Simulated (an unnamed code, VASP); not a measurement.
# Cross-check of Ni3N between VASP and the unnamed code

One calculation is typed for both programs; each brings its own data sets. How far apart do they land? The two relaxations start from unlike cells of this crystal (the structure described is the unnamed code's start), so only their ends are compared.

Calculated with the unnamed code; plane waves, with VASP 6.6.1 beside it; BLYP.

### Step 1. The structure

The structure is hexagonal, space group P6_322 (No. 182). Conventional cell: a = 4.580 Å, b = 4.580 Å, c = 4.229 Å, α = 90.00°, β = 90.00°, γ = 120.00°. Nearest to Ni lie 2 N at 1.87 Å. Nearest to N lie 6 Ni at 1.87 Å. Farther neighbours and most contacts between anions are not listed.

Structure file:

```
Ni N
1.0
     4.57972    0.00000    0.00000
    -2.28986    3.96616    0.00000
     0.00000    0.00000    4.22891
Ni N
6 2
Direct
  0.00000 0.67224 0.50000
  0.00000 0.32776 0.00000
  0.67224 0.67224 0.00000
  0.67224 0.00000 0.50000
  0.32776 0.32776 0.50000
  0.32776 0.00000 0.00000
  0.66667 0.33333 0.75000
  0.33333 0.66667 0.25000
```

### Step 2. VASP: relaxation of cell and atoms, BLYP

The relaxed volume is the usual yardstick between codes: in a stiff, nearly cubic crystal its relative difference is about their pressure difference at one cell divided by the bulk modulus.

Lines of VASP's logs that name or quote its potential files are left out.

The input, INCAR:

```
SYSTEM = Ni3N
PREC = Accurate
ENCUT = 600
EDIFF = 1E-07
NELM = 120
ISMEAR = 0
SIGMA = 0.1
LREAL = .FALSE.
ALGO = Normal
GGA = B5
ALDAX = 1
AGGAX = 1
AGGAC = 1
ALDAC = 0
NBANDS = 43
LASPH = .TRUE.
LORBIT = 11
LWAVE = .FALSE.
LCHARG = .FALSE.
ISIF = 3
IBRION = 2
NSW = 80
EDIFFG = -0.005
GGA_COMPAT = .FALSE.
NELMIN = 4
KPAR = 2
```

The input, POSCAR:

```
Ni3N
1.0
    4.7083062993      0.0000000163      0.0000000000
   -2.3541526215      4.0775126472      0.0000000000
    0.0000000000      0.0000000000      4.3582091271
Ni N
6 2
Direct
    0.0000000890      0.6684301458      0.5000000000
    0.9999999110      0.3315698542      0.0000000000
    0.6684299101      0.6684301458      0.0000000000
    0.6684300394      0.0000000000      0.5000000000
    0.3315698716      0.3315698542      0.5000000000
    0.3315699606      1.0000000000      0.0000000000
    0.6666665631      0.3333334174      0.7500001182
    0.3333332185      0.6666665826      0.2500001182
```

The input, KPOINTS:

```
Automatic mesh
0
Gamma
9 9 8
0 0 0
```

PAW data sets: Ni and N (PBE family, release 64).

Run with:

```sh
$ mpirun -np 2 vasp_std
```

Numbers of over 12 decimals in the logs are rounded to 6 here.

Log:

```text
[banner, memory and clock lines left out]
running    2 mpi-ranks, on    1 nodes
 distrk:  each k-point on    1 cores,    2 groups
 distr:  one band on    1 cores,    1 groups

 POSCAR found type information on POSCAR NiN
 POSCAR found :  2 types and       8 ions
|                                                                             |
|               ----> ADVICE to this user running VASP <----                  |
|                                                                             |
|     You enforced a specific xc type in the INCAR file but a different       |
|     [... a line on the potential file left out ...]
|     I HOPE YOU KNOW WHAT YOU ARE DOING!                                     |
|                                                                             |

 LDA part: xc-table for (Slater(with rela. corr.)+VWN5), standard interpolation
 POSCAR, INCAR and KPOINTS ok, starting setup
 FFT: planning ... GRIDC
 FFT: planning ... GRID_SOFT
 FFT: planning ... GRID
 WAVECAR not read
 entering main loop
       N       E                     dE             d eps       ncg     rms          rms(c)
DAV:   1     0.630308645236E+03    0.63031E+03   -0.35162E+04  5160   0.252E+03
DAV:   2     0.364985988992E+02   -0.59381E+03   -0.57319E+03  5160   0.484E+02
DAV:   3    -0.468584930658E+02   -0.83357E+02   -0.79241E+02  6042   0.197E+02
DAV:   4    -0.521947891094E+02   -0.53363E+01   -0.51782E+01  5733   0.486E+01
DAV:   5    -0.523480210171E+02   -0.15323E+00   -0.15286E+00  5579   0.838E+00    0.297E+01
DAV:   6    -0.498586128769E+02    0.24894E+01   -0.95023E+01  6573   0.117E+02    0.250E+01
DAV:   7    -0.430522257526E+02    0.68064E+01   -0.27620E+01  6460   0.721E+01    0.803E+00
DAV:   8    -0.433051333282E+02   -0.25291E+00   -0.43414E+00  5665   0.109E+01    0.326E+00
DAV:   9    -0.432166017408E+02    0.88532E-01   -0.15672E-01  6823   0.314E+00    0.877E-01
DAV:  10    -0.432147361243E+02    0.18656E-02   -0.78904E-02  5833   0.145E+00    0.310E-01
DAV:  11    -0.432149784886E+02   -0.24236E-03   -0.51866E-03  5721   0.561E-01    0.795E-02
DAV:  12    -0.432149552769E+02    0.23212E-04   -0.44496E-04  5825   0.223E-01    0.298E-02
DAV:  13    -0.432149567767E+02   -0.14999E-05   -0.28390E-05  7057   0.611E-02    0.817E-03
DAV:  14    -0.432149547413E+02    0.20354E-05   -0.26303E-06  6698   0.186E-02    0.432E-03
DAV:  15    -0.432149547739E+02   -0.32556E-07   -0.67666E-07  5206   0.553E-03
   1 F= -.43214955E+02 E0= -.43202651E+02  d E =-.432150E+02
 curvature:   0.00 expect dE= 0.000E+00 dE for cont linesearch  0.000E+00
 trial: gam= 0.00000 g(F)=  0.103E-05 g(S)=  0.776E-04 ort = 0.000E+00 (trialstep = 0.100E+01)
 search vector abs. value=  0.786E-04
 bond charge predicted
       N       E                     dE             d eps       ncg     rms          rms(c)
DAV:   1    -0.432163631915E+02   -0.14085E-02   -0.19385E-02  5695   0.151E+00    0.309E-01
DAV:   2    -0.432156782299E+02    0.68496E-03   -0.13094E-02  5365   0.144E+00    0.194E-01
DAV:   3    -0.432149900228E+02    0.68821E-03   -0.26137E-03  5998   0.723E-01    0.614E-02
DAV:   4    -0.432149633176E+02    0.26705E-04   -0.16514E-04  5554   0.844E-02    0.294E-02
DAV:   5    -0.432149516786E+02    0.11639E-04   -0.23982E-05  8151   0.406E-02    0.103E-02
DAV:   6    -0.432149493975E+02    0.22812E-05   -0.10566E-05  6550   0.286E-02    0.314E-03
DAV:   7    -0.432149491547E+02    0.24278E-06   -0.10718E-06  5747   0.105E-02    0.178E-03
DAV:   8    -0.432149488250E+02    0.32968E-06   -0.11766E-07  2814   0.360E-03    0.259E-04
DAV:   9    -0.432149487829E+02    0.42113E-07   -0.20305E-08  2622   0.112E-03
   2 F= -.43214949E+02 E0= -.43202664E+02  d E =0.599099E-05
 trial-energy change:    0.000006  1 .order   -0.000009   -0.000079    0.000061
 step:   0.4084(harm=  0.5649)  dis= 0.00004  next Energy=   -43.214970 (dE=-0.150E-04)
 bond charge predicted
       N       E                     dE             d eps       ncg     rms          rms(c)
DAV:   1    -0.432154619826E+02   -0.51316E-03   -0.67843E-03  5692   0.895E-01    0.182E-01
DAV:   2    -0.432152251373E+02    0.23685E-03   -0.45737E-03  5362   0.851E-01    0.115E-01
DAV:   3    -0.432149820609E+02    0.24308E-03   -0.91323E-04  5989   0.427E-01    0.364E-02
DAV:   4    -0.432149718283E+02    0.10233E-04   -0.57388E-05  5562   0.499E-02    0.174E-02
DAV:   5    -0.432149678274E+02    0.40009E-05   -0.82536E-06  8142   0.239E-02    0.605E-03
DAV:   6    -0.432149670490E+02    0.77845E-06   -0.36597E-06  6544   0.168E-02    0.183E-03
DAV:   7    -0.432149672524E+02   -0.20344E-06   -0.35067E-07  4138   0.619E-03    0.103E-03
DAV:   8    -0.432149674424E+02   -0.18995E-06   -0.54581E-08  2613   0.259E-03    0.165E-04
DAV:   9    -0.432149674793E+02   -0.36938E-07   -0.10118E-08  2598   0.747E-04
   3 F= -.43214967E+02 E0= -.43202672E+02  d E =-.127054E-04
 curvature:  -0.25 expect dE=-0.247E-05 dE for cont linesearch -0.967E-06
 trial: gam=-0.09615 g(F)=  0.389E-05 g(S)=  0.613E-05 ort = 0.176E-04 (trialstep = 0.882E+00)
 search vector abs. value=  0.737E-05
 reached required accuracy - stopping structural energy minimisation
```

OUTCAR, selected parts (step 2):

```text
ion  position               nearest neighbor table
   1  0.000  0.668  0.500-   8 1.91   7 1.91   6 2.68   6 2.68   3 2.68   3 2.68   2 2.70   2 2.70
                             5 2.70   4 2.70   4 2.73   5 2.73   4 2.73   5 2.73
   2  1.000  0.332  0.000-   7 1.91   8 1.91   4 2.68   4 2.68   5 2.68   5 2.68   1 2.70   1 2.70
                             3 2.70   6 2.70   6 2.73   3 2.73   6 2.73   3 2.73
   3  0.668  0.668  0.000-   7 1.91   8 1.91   4 2.68   4 2.68   1 2.68   1 2.68   5 2.70   5 2.70
                             2 2.70   6 2.70   6 2.73   2 2.73   6 2.73   2 2.73
   4  0.668  0.000  0.500-   8 1.91   7 1.91   3 2.68   3 2.68   2 2.68   2 2.68   6 2.70   6 2.70
                             1 2.70   5 2.70   5 2.73   1 2.73   1 2.73   5 2.73
   5  0.332  0.332  0.500-   8 1.91   7 1.91   6 2.68   6 2.68   2 2.68   2 2.68   3 2.70   3 2.70
                             1 2.70   4 2.70   4 2.73   1 2.73   4 2.73   1 2.73
   6  0.332  0.000  0.000-   7 1.91   8 1.91   5 2.68   5 2.68   1 2.68   1 2.68   4 2.70   4 2.70
                             2 2.70   3 2.70   3 2.73   2 2.73   2 2.73   3 2.73
   7  0.667  0.333  0.750-   6 1.91   3 1.91   5 1.91   2 1.91   4 1.91   1 1.91
   8  0.333  0.667  0.250-   1 1.91   5 1.91   3 1.91   4 1.91   6 1.91   2 1.91

  LATTYP: Found a hexagonal cell.
 ALAT       =     4.7083062993
 C/A-ratio  =     0.9256426515

 Subroutine GETGRP returns: Found 12 space group operations
 (whereof  6 operations were pure point group operations)

The static configuration has the point symmetry D_3 .
 The point group associated with its full space group is D_6 .

 Found     60 irreducible k-points:

   k-points           NKPTS =     60   k-points in BZ     NKDIM =     60   number of bands    NBANDS=     43

   dimension x,y,z NGX =    40 NGY =   40 NGZ =   36
   dimension x,y,z NGXF=    80 NGYF=   80 NGZF=   72

   ENCUT  =  600.0 eV  44.10 Ry    6.64 a.u.   9.40  9.40  8.70*2*pi/ulx,y,z

   NELECT =      70.0000    total number of electrons

 k-points in reciprocal lattice and weights: Automatic mesh
   0.00000000  0.00000000  0.00000000       0.002
   0.11111111  0.00000000  0.00000000       0.009
   0.22222222  0.00000000  0.00000000       0.009
   0.33333333  0.00000000  0.00000000       0.009
   0.44444444  0.00000000  0.00000000       0.009
   0.11111111  0.11111111  0.00000000       0.009
   0.22222222  0.11111111  0.00000000       0.019
   0.33333333  0.11111111  0.00000000       0.019
   0.44444444  0.11111111  0.00000000       0.009
[...]
0.33333333  0.22222222  0.50000000       0.019
   0.33333333  0.33333333  0.50000000       0.003

 average (electrostatic) potential at core
       1 -82.5376       2 -82.5376       3 -82.5376       4 -82.5376       5 -82.5376
       6 -82.5376       7 -61.8837       8 -61.8837

 E-fermi :   8.8868

 k-point     1 :       0.0000    0.0000    0.0000
  band No.  band energies     occupation
    ...
     30       8.2031      2.00000
     31       8.2031      2.00000
     32       8.2791      2.00000
     33       8.7531      1.94123
     34       8.7531      1.94123
     35       9.2835      0.00000
     36       9.5891      0.00000
     37       9.5891      0.00000
     38       9.5946      0.00000
     39       9.9361      0.00000
    ...

 k-point     2 :       0.1111    0.0000    0.0000
  band No.  band energies     occupation
    ...
     30       8.2297      2.00000
     31       8.2830      2.00000
     32       8.2979      2.00000
     33       8.6618      1.99854
     34       8.7694      1.90291
     35       9.0827      0.00558
     36       9.4885      0.00000
     37       9.5861      0.00000
     38       9.8228      0.00000
     39       9.9556      0.00000
    ...

 k-point     3 :       0.2222    0.0000    0.0000
  band No.  band energies     occupation
    ...
     31       8.3077      2.00000
     32       8.3567      2.00000
     33       8.4974      2.00000
     34       8.8317      1.56345
     35       8.8361      1.52636
     36       9.2910      0.00000
     37       9.5642      0.00000
     38       9.9477      0.00000
     39      10.1270      0.00000
     40      11.3841      0.00000
    ...

  Total       -0.0203723     -0.0203723      0.0136585     -0.0000000      0.0000000     -0.0000000
  in kB       -0.3902868     -0.3902867      0.2616661     -0.0000001      0.0000000     -0.0000000
  external PRESSURE =      -0.1729691 kB  Pullay stress =       0.0000000 kB

  energy-cutoff  :      600.00
  volume of cell :       83.63
      direct lattice vectors                 reciprocal lattice vectors
     4.707427195  0.000000016  0.000000000     0.212430263  0.122646649  0.000000000
    -2.353713070  4.076751321  0.000000000    -0.000000001  0.245293352  0.000000000
     0.000000000 -0.000000000  4.357811938     0.000000000  0.000000000  0.229472959

 POSITION                                       TOTAL-FORCE (eV/Angst)
 -----------------------------------------------------------------------------------
     -1.57331      2.72506      2.17891        -0.001834      0.003176     -0.000000
      3.92703      1.35170      0.00000         0.001834     -0.003176     -0.000000
      1.57331      2.72506      0.00000         0.001834      0.003176     -0.000000
      0.79291      4.07675      2.17891         0.003668      0.000000     -0.000000
      0.78040      1.35170      2.17891        -0.001834     -0.003176     -0.000000
      1.56080      0.00000      0.00000        -0.003668     -0.000000     -0.000000
      2.35371      1.35892      3.26836         0.000000      0.000000      0.000000
      0.00000      2.71783      1.08945         0.000000      0.000000     -0.000000
 -----------------------------------------------------------------------------------
    total drift:                                0.000520      0.000060     -0.000251

  FREE ENERGIE OF THE ION-ELECTRON SYSTEM (eV)
  ---------------------------------------------------
  free  energy   TOTEN  =       -43.2149674793 eV

  energy  without entropy=      -43.1903755502  energy(sigma->0) =      -43.20267151

 reached required accuracy - stopping structural energy minimisation

 total charge
# of ion       s       p       d       tot
------------------------------------------
    1        0.410   0.485   8.451   9.346
    2        0.410   0.485   8.451   9.346
    3        0.410   0.485   8.451   9.346
    4        0.410   0.485   8.451   9.346
    5        0.410   0.485   8.451   9.346
    6        0.410   0.485   8.451   9.346
    7        1.246   2.436   0.000   3.682
    8        1.246   2.436   0.000   3.682
--------------------------------------------------
tot          4.953   7.781  50.705  63.439

[... 3 further parts left out ...]
```

CONTCAR:

```
Ni3N
   1.00000000000000
     4.7074271953616647    0.0000000161800450    0.0000000000000000
    -2.3537130697306932    4.0767513210336803    0.0000000000000000
     0.0000000000000000   -0.0000000000000000    4.3578119376223627
  Ni              N
     6     2
Direct
     0.0000000889999966    0.6684380367467514    0.5000000000000000
     0.9999999110000034    0.3315619632532485    0.0000000000000000
     0.6684378010467500    0.6684380367467506    0.0000000000000000
     0.6684379303467484    0.9999999999999992    0.5000000000000000
     0.3315619806532550    0.3315619632532493    0.5000000000000000
     0.3315620696532515    0.0000000000000008    0.0000000000000000
     0.6666665631000015    0.3333334173999987    0.7500001181999991
     0.3333332185000017    0.6666665826000013    0.2500001181999991
```

This run has no spin polarisation, so a moment on Ni, if there is one, isn't seen. The run keeps the 12 symmetry operations of its start, so it cannot find a distortion of lower symmetry.

[end of part 1 of 2]

[Lines on the potential files, build, host, timing and source positions are cut from VASP's logs without a mark.]

[Logs are printed without paths, hosts, clocks, repeated set-up lines and the standing remarks that a program may print on its own settings, such as how far it seeks lower states.]

[Hosts, paths, dates, database ids (printed as entryN), source tags and the programs' standing remarks are cut or masked in the printed files.]

[VASP runs that did not converge can be left out without a line of their own.]
